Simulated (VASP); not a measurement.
# CsCdCl3 (P4/mmm) in VASP: notebook

The runs below take CsCdCl3 through single point, with r2SCAN.

All numbers are computed with VASP 6.6.1; they aren't measurements. Logs are shortened: lines on timing, memory, paths and dates and some standing lists are left out, and cuts for length are marked.

## (1) The cell of the first run

It takes space group P4/mmm (No. 123, tetragonal). The conventional cell has a = 5.200 Å, b = 5.200 Å, c = 5.096 Å, α = 90.00°, β = 90.00°, γ = 90.00°. Within 4.8 Å of Cs (site symmetry 4/mmm) lie 12 Cl at 3.64 to 3.68 Å and 8 Cd at 4.47 Å. Within 3.4 Å of Cd (site symmetry 4/mmm) lie 6 Cl at 2.55 to 2.60 Å. Cl (site symmetry mmm) has 2 Cd at 2.60 Å within 3.4 Å. Cl (site symmetry 4/mmm) has 2 Cd at 2.55 Å within 3.4 Å.

## (2) Single point, r2SCAN (strain -0.0200 x Voigt [0, 1, 0, 0, 0, 0])

POSCAR

```
CsCdCl3
1.0
    5.2000000000      0.0000000000      0.0000000000
    0.0000000000      5.0960000000      0.0000000000
    0.0000000000      0.0000000000      5.2000000000
Cs Cd Cl
1 1 3
Direct
    0.0000000000      0.0000000000      0.0000000000
    0.5000000000      0.5000000000      0.5000000000
    0.0000000000      0.5000000000      0.5000000000
    0.5000000000      0.0000000000      0.5000000000
    0.5000000000      0.5000000000      0.0000000000
```

INCAR.step1

```
SYSTEM = CsCdCl3
ALGO = Normal ; EDIFF = 1E-4
ENCUT = 520 ; GGA = PE
ISMEAR = 0 ; LASPH = .TRUE.
LCHARG = .FALSE. ; LREAL = .FALSE.
LWAVE = .TRUE. ; NBANDS = 29
NELM = 100 ; PREC = Accurate
SIGMA = 0.05
```

INCAR.step2

```
SYSTEM = CsCdCl3
ALGO = Normal ; EDIFF = 1E-7
ENCUT = 520 ; ISIF = 2
ISMEAR = 0 ; ISTART = 1
LASPH = .TRUE. ; LCHARG = .TRUE.
LELF = .TRUE. ; LMIXTAU = .TRUE.
LREAL = .FALSE. ; LVHAR = .TRUE.
LWAVE = .FALSE. ; METAGGA = R2SCAN
NBANDS = 29 ; NELM = 100
PREC = Accurate ; SIGMA = 0.05
```

KPOINTS

```
k-points
0
G
  6 6 6
  0 0 0
```

Potentials or basis: VASP PAW PBE potentials, release 64 (Cs_sv, Cd, Cl).

The run is started by

```bash
$ cat potpaw_PBE.64/Cs_sv/POTCAR potpaw_PBE.64/Cd/POTCAR potpaw_PBE.64/Cl/POTCAR > POTCAR
$ cp INCAR.step1 INCAR
$ mpirun -np 1 vasp_std > vasp.out
$ cp INCAR.step2 INCAR
$ mpirun -np 1 vasp_std > vasp.out
```

OUTCAR:

```text
SYSTEM = CsCdCl3
   EDIFF = 1E-7
   ENCUT = 520
   ISIF = 2
   ISMEAR = 0
   ISTART = 1
   LASPH = .TRUE.
   LREAL = .FALSE.
   METAGGA = R2SCAN
   NELM = 100
   PREC = Accurate

 ion  position               nearest neighbor table
   1  0.000  0.000  0.000-
   2  0.500  0.500  0.500-   4 2.55   4 2.55   5 2.60   5 2.60   3 2.60   3 2.60
   3  0.000  0.500  0.500-   2 2.60   2 2.60
   4  0.500  0.000  0.500-   2 2.55   2 2.55
   5  0.500  0.500  0.000-   2 2.60   2 2.60

  LATTYP: Found a simple tetragonal cell.
 ALAT       =     5.2000000000
 C/A-ratio  =     0.9800000000

  Lattice vectors:

 A1 = (  -5.2000000000,   0.0000000000,   0.0000000000)
 A2 = (   0.0000000000,   0.0000000000,   5.2000000000)
 A3 = (   0.0000000000,   5.0960000000,   0.0000000000)

Analysis of symmetry for initial positions (statically):
=====================================================================
 Subroutine PRICEL returns:
 Original cell was already a primitive cell.

 Routine SETGRP: Setting up the symmetry group for a
 simple tetragonal supercell.

 Subroutine GETGRP returns: Found 16 space group operations
 (whereof 16 operations were pure point group operations)
 out of a pool of 16 trial point group operations.

The static configuration has the point symmetry D_4h.

Analysis of symmetry for dynamics (positions and initial velocities):
=====================================================================
 Subroutine PRICEL returns:
 Original cell was already a primitive cell.

 Routine SETGRP: Setting up the symmetry group for a
 simple tetragonal supercell.

 Subroutine GETGRP returns: Found 16 space group operations
 (whereof 16 operations were pure point group operations)
 out of a pool of 16 trial point group operations.

The dynamic configuration has the point symmetry D_4h.

 Subroutine INISYM returns: Found 16 space group operations
 (whereof 16 operations are pure point group operations),
 and found     1 'primitive' translations

----------------------------------------------------------------------------------------

                                     Primitive cell

  volume of cell :     137.7958

  direct lattice vectors                    reciprocal lattice vectors
     5.200000000  0.000000000  0.000000000     0.192307692  0.000000000  0.000000000
     0.000000000  5.096000000  0.000000000     0.000000000  0.196232339  0.000000000
     0.000000000  0.000000000  5.200000000     0.000000000  0.000000000  0.192307692

  length of vectors
     5.200000000  5.096000000  5.200000000     0.192307692  0.196232339  0.192307692

  position of ions in fractional coordinates (direct lattice)
     0.000000000  0.000000000  0.000000000
     0.500000000  0.500000000  0.500000000
     0.000000000  0.500000000  0.500000000
     0.500000000  0.000000000  0.500000000
     0.500000000  0.500000000  0.000000000

  ion indices of the primitive-cell ions
   primitive index   ion index
                 1           1
                 2           2
                 3           3
                 4           4
                 5           5

----------------------------------------------------------------------------------------

 KPOINTS: k-points

Automatic generation of k-mesh.
 Grid dimensions read from file:
 generate k-points for:    6    6    6

 Generating k-lattice:

  Cartesian coordinates                     Fractional coordinates (reciprocal lattice)
     0.032051282  0.000000000  0.000000000     0.166666667  0.000000000  0.000000000
     0.000000000  0.032705390  0.000000000     0.000000000  0.166666667  0.000000000
     0.000000000  0.000000000  0.032051282     0.000000000  0.000000000  0.166666667

  Length of vectors
     0.032051282  0.032705390  0.032051282

  Shift w.r.t. Gamma in fractional coordinates (k-lattice)
     0.000000000  0.000000000  0.000000000

 Subroutine IBZKPT returns following result:
 ===========================================

 Found     40 irreducible k-points:

 Following reciprocal coordinates:
            Coordinates               Weight
  0.000000  0.000000  0.000000      1.000000
  0.166667  0.000000  0.000000      4.000000
  0.333333  0.000000  0.000000      4.000000
  0.500000  0.000000  0.000000      2.000000
  0.000000  0.166667  0.000000      2.000000
  0.166667  0.166667  0.000000      8.000000
[... 16 lines left out ...]
  0.166667  0.333333  0.166667      8.000000
  0.333333  0.333333  0.166667     16.000000
 [... further k-points ...]
   k-points           NKPTS =     40   k-points in BZ     NKDIM =     40   number of bands    NBANDS=     29
   number of dos      NEDOS =    301   number of ions     NIONS =      5
   total plane-waves  NPLWV =  64000
   dimension x,y,z NGX =    40 NGY =   40 NGZ =   40
   dimension x,y,z NGXF=    80 NGYF=   80 NGZF=   80
   ions per type =               1   1   3
   NGX,Y,Z   is equivalent  to a cutoff of  12.79, 13.05, 12.79 a.u.
   NGXF,Y,Z  is equivalent  to a cutoff of  25.58, 26.10, 25.58 a.u.
 SYSTEM =  CsCdCl3
   PREC   = accura    normal or accurate (medium, high low for compatibility)
   ISTART =      1    job   : 0-new  1-cont  2-samecut
   ICHARG =      0    charge: 1-file 2-atom 10-const
   ISPIN  =      1    spin polarized calculation?
   LNONCOLLINEAR =      F non collinear calculations
   LSORBIT =      F    spin-orbit coupling
   LASPH  =      T    aspherical Exc in radial PAW
   ENCUT  =  520.0 eV  38.22 Ry    6.18 a.u.   9.67  9.48  9.67*2*pi/ulx,y,z
   NELM   =    100;   NELMIN=  2; NELMDL=  0     # of ELM steps
   EDIFF  = 0.1E-06   stopping-criterion for ELM
   LREAL  =      F    real-space projection
   EDIFFG = 0.1E-05   stopping-criterion for IOM
   NSW    =      0    number of steps for IOM
   IBRION =     -1    ionic relax: 0-MD 1-quasi-New 2-CG
   NFREE  =      0    steps in history (QN), initial steepest desc. (CG)
   ISIF   =      2    stress and relaxation
   ISYM   =      2    0-nonsym 1-usesym 2-fastsym
   POTIM  = 0.5000    time-step for ionic-motion
   TEBEG  =    0.0;   TEEND  =   0.0 temperature during run
   PSTRESS=    0.0 pullay stress
   NELECT =      42.0000    total number of electrons
   NUPDOWN=      -1.0000    fix difference up-down
   EMIN   =  10.00;   EMAX   =-10.00  energy-range for DOS
   EFERMI =   0.00;   METHOD = LEGACY
   ISMEAR =     0;   SIGMA  =   0.05  broadening in eV -4-tet -1-fermi 0-gaus
   EFERMI_NEDOS =   21; number of points for ismear=-14 and -15
   IALGO  =     38    algorithm
   IMIX   =      4    mixing-type and parameters
     AMIX     =   0.40;   BMIX     =  1.00
     AMIX_MAG =   1.60;   BMIX_MAG =  1.00
  volume/ion in A,a.u.               =      27.56       185.98
  Fermi-wavevector in a.u.,A,eV,Ry     =   1.101740  2.081987 16.515182  1.213832
  Thomas-Fermi vector in A             =   2.238172
   LORBIT       =      0    0 simple, 1 ext, 2 COOP (PROOUT), +10 PAW based schemes
   METAGGA = R2SCAN    functional components
   LHFCALC =     F    Hartree Fock is set to
   AEXX    =    0.0000 exact exchange contribution
   IVDW    =     0    specifies the selected vdW correction
   LEPSILON=     F    determine dielectric tensor
   LRPA    =     F    only Hartree local field effects (RPA)
 non-spin polarized calculation
 Gauss-broadening in eV      SIGMA  =   0.05
  energy-cutoff  :      520.00
  volume of cell :      137.80
 maximum number of plane-waves:      3749
 NGX is ok and might be reduce to    40
   NGX = 19   NGY = 19   NGZ = 19

 number of electron      42.0000002 magnetization

 Free energy of the ion-electron system (eV)
  ---------------------------------------------------
  ext. energy  EPLUGINS =         0.00000000
  ---------------------------------------------------
  free energy    TOTEN  =       -72.03665119 eV

  energy without entropy =      -72.03665119  energy(sigma->0) =      -72.03665119

 E-fermi :   0.1363     XC(G=0):  -9.2780

 val. band max:       -0.0690944971   @ k =   0.5000   0.5000   0.5000
 cond. band min:       2.4432769611   @ k =   0.0000   0.0000   0.0000
 fundamental gap:      2.5123714582
 Fermi energy:         0.1362876727

 k-point     1 :       0.0000    0.0000    0.0000
  band No.  band energies     occupation
      1     -19.6093      2.00000
      2     -14.4483      2.00000
      3     -13.9069      2.00000
      4     -13.8307      2.00000
      5      -6.7874      2.00000
      6      -6.7874      2.00000
[... 21 lines left out ...]
     28       7.8720      0.00000
     29      11.7932      0.00000

 k-point     2 :       0.1667    0.0000    0.0000
  band No.  band energies     occupation
      1     -19.6065      2.00000
      2     -14.4221      2.00000
      3     -13.9045      2.00000
      4     -13.8399      2.00000
      5      -6.8048      2.00000
      6      -6.7967      2.00000
[... 21 lines left out ...]
     28       8.1696      0.00000
     29      11.3030      0.00000

 k-point     3 :       0.3333    0.0000    0.0000
  band No.  band energies     occupation
      1     -19.6008      2.00000
      2     -14.3686      2.00000
      3     -13.8967      2.00000
      4     -13.8604      2.00000
      5      -7.0926      2.00000
      6      -6.8369      2.00000
[... 21 lines left out ...]
     28       8.9347      0.00000
     29      10.3024      0.00000

 k-point     4 :       0.5000    0.0000    0.0000
  band No.  band energies     occupation
      1     -19.5979      2.00000
      2     -14.3415      2.00000
      3     -13.8848      2.00000
      4     -13.8780      2.00000
      5      -7.2593      2.00000
      6      -6.8518      2.00000
[... 21 lines left out ...]
     28       9.3885      0.00000
     29       9.5446      0.00000

 k-point     5 :       0.0000    0.1667    0.0000
  band No.  band energies     occupation
      1     -19.6060      2.00000
      2     -14.4035      2.00000
      3     -13.9268      2.00000
      4     -13.8289      2.00000
      5      -6.8091      2.00000
      6      -6.8091      2.00000
[... 21 lines left out ...]
     28       8.1689      0.00000
     29      11.3546      0.00000
[... 510 lines left out ...]
     28       9.2803      0.00000
     29       9.9734      0.00000

 k-point    22 :       0.5000    0.1667    0.1667
  band No.  band energies     occupation
      1     -19.5935      2.00000
      2     -14.2560      2.00000
      3     -13.8906      2.00000
      4     -13.8898      2.00000
      5      -7.2855      2.00000
      6      -6.8761      2.00000
[... 21 lines left out ...]
     28       9.1996      0.00000
     29       9.8519      0.00000

 k-point    23 :       0.1667    0.3333    0.1667
  band No.  band energies     occupation
      1     -19.5951      2.00000
      2     -14.2343      2.00000
      3     -13.9709      2.00000
      4     -13.8411      2.00000
      5      -7.2222      2.00000
      6      -6.8721      2.00000
[... 21 lines left out ...]
     28       9.3646      0.00000
     29      10.0333      0.00000

 k-point    24 :       0.3333    0.3333    0.1667
  band No.  band energies     occupation
      1     -19.5909      2.00000
      2     -14.1679      2.00000
      3     -13.9529      2.00000
      4     -13.8640      2.00000
      5      -7.2919      2.00000
      6      -7.0081      2.00000
[... 21 lines left out ...]
     28       9.4624      0.00000
     29       9.8885      0.00000

 [... further k-points ...]

------------------------ aborting loop because EDIFF is reached ----------------------------------------

  FORCE on cell =-STRESS in cart. coord.  units (eV):
  Direction    XX          YY          ZZ          XY          YZ          ZX
  --------------------------------------------------------------------------------------
  -------------------------------------------------------------------------------------
  Total        1.7073610      2.6981902      1.7073610      0.0000000      0.0000000      0.0000000
  in kB       19.8517976     31.3723490     19.8517976      0.0000000      0.0000000      0.0000000
  external PRESSURE =      23.6919814 kB  Pullay stress =       0.0000000 kB

 VOLUME and BASIS-vectors are now :
 -----------------------------------------------------------------------------
  energy-cutoff  :      520.00
  volume of cell :      137.80
      direct lattice vectors                 reciprocal lattice vectors
     5.200000000  0.000000000  0.000000000     0.192307692  0.000000000  0.000000000
     0.000000000  5.096000000  0.000000000     0.000000000  0.196232339  0.000000000
     0.000000000  0.000000000  5.200000000     0.000000000  0.000000000  0.192307692

 POSITION                                       TOTAL-FORCE (eV/Angst)
 -----------------------------------------------------------------------------------
      0.00000      0.00000      0.00000         0.000000      0.000000      0.000000
      2.60000      2.54800      2.60000         0.000000      0.000000      0.000000
      0.00000      2.54800      2.60000         0.000000      0.000000      0.000000
      2.60000      0.00000      2.60000         0.000000      0.000000      0.000000
      2.60000      2.54800      0.00000         0.000000      0.000000      0.000000
 -----------------------------------------------------------------------------------
    total drift:                                0.000000      0.000000     -0.000000

  FREE ENERGIE OF THE ION-ELECTRON SYSTEM (eV)
  ---------------------------------------------------
  free  energy   TOTEN  =       -72.0366511932 eV

  energy  without entropy=      -72.0366511932  energy(sigma->0) =      -72.03665119
```

Wall time 14 min (1 thread of Intel Xeon 8259CL, shared host); peak memory 0.36 GiB.

What came out:

* Free energy: -72.0367 eV
* Pressure: 2.4 GPa
* Band gap on the k mesh: 2.51 eV (least direct gap 3.21 eV)

Stress tensor (GPa, compression positive):
```
1.99 0.00 0.00
0.00 3.14 0.00
0.00 0.00 1.99
```

Caveat: the cell differs from its parent crystal (strain -0.0200 x Voigt [0, 1, 0, 0, 0, 0]); the PAW data sets were made with another functional, which shifts forces and pressure a little; spin-orbit coupling is left out, which moves the levels of the heavy elements. A k mesh can miss the band edges.

## (3) Single point, r2SCAN (strain -0.0150 x Voigt [0, 1, 0, 0, 0, 0])

Changes to POSCAR since step 2:

```diff
@@ -3,3 +3,3 @@
     5.2000000000      0.0000000000      0.0000000000
-    0.0000000000      5.0960000000      0.0000000000
+    0.0000000000      5.1220000000      0.0000000000
     0.0000000000      0.0000000000      5.2000000000
```

INCAR.step1

```
ALGO = Normal
EDIFF = 1E-4
ENCUT = 520
GGA = PE
ISMEAR = 0
LASPH = T
LCHARG = F
LREAL = F
LWAVE = T
NBANDS = 29
NELM = 80
PREC = Accurate
SIGMA = 0.05
```

INCAR.step2

```
ALGO = Normal
EDIFF = 1E-6
ENCUT = 520
ISIF = 2
ISMEAR = 0
ISTART = 1
LASPH = T
LCHARG = T
LELF = T
LMIXTAU = T
LREAL = F
LVHAR = T
LWAVE = F
METAGGA = R2SCAN
NBANDS = 29
NELM = 80
PREC = Accurate
SIGMA = 0.05
```

KPOINTS

```
k-points
0
Gamma
  6 6 6
```

Potentials or basis: VASP PAW PBE potentials, release 64 (Cs_sv, Cd, Cl).

The run is started by

```bash
$ cat potpaw_PBE.64/Cs_sv/POTCAR potpaw_PBE.64/Cd/POTCAR potpaw_PBE.64/Cl/POTCAR > POTCAR
$ cp INCAR.step1 INCAR
$ mpirun -np 1 vasp_std > vasp.out
$ cp INCAR.step2 INCAR
$ mpirun -np 1 vasp_std > vasp.out
```

Run time: 12 min. Hardware: 1 thread of Intel Xeon 8259CL, shared host; peak memory 0.36 GiB.

The run converged. Its results:

| Quantity | Value |
| --- | --- |
| Free energy | -72.0496 eV |
| Pressure | 2.1 GPa |
| Band gap on the k mesh | 2.51 eV (least direct gap 3.19 eV) |

Stress tensor (GPa, compression positive):
```
1.84 0.00 0.00
0.00 2.68 0.00
0.00 0.00 1.84
```

Levels at points of the mesh, in eV from the valence-band top:
```tsv
k point	band 18	band 19	band 20	band 21	band 22	band 23	band 24	band 25
(0.00, 0.00, 0.00)	-1.01	-0.68	-0.68	-0.68	2.51	6.59	6.65	6.65
(0.50, 0.00, 0.00)	-1.00	-1.00	-0.96	-0.95	5.08	7.85	7.93	8.54
(0.00, 0.50, 0.00)	-1.06	-1.06	-0.95	-0.95	5.25	7.90	8.05	8.51
(0.50, 0.50, 0.00)	-1.14	-1.13	-0.39	-0.03	7.08	8.02	8.18	8.54
(0.50, 0.00, 0.50)	-1.20	-1.20	-0.41	-0.08	6.95	8.07	8.07	8.50
(0.50, 0.50, 0.50)	-0.37	-0.37	-0.07	0.00	6.57	6.57	6.65	8.36
```

Caveat: the cell differs from its parent crystal (strain -0.0150 x Voigt [0, 1, 0, 0, 0, 0]); the PAW data sets were made with another functional, which shifts forces and pressure a little; spin-orbit coupling is left out, which moves the levels of the heavy elements.
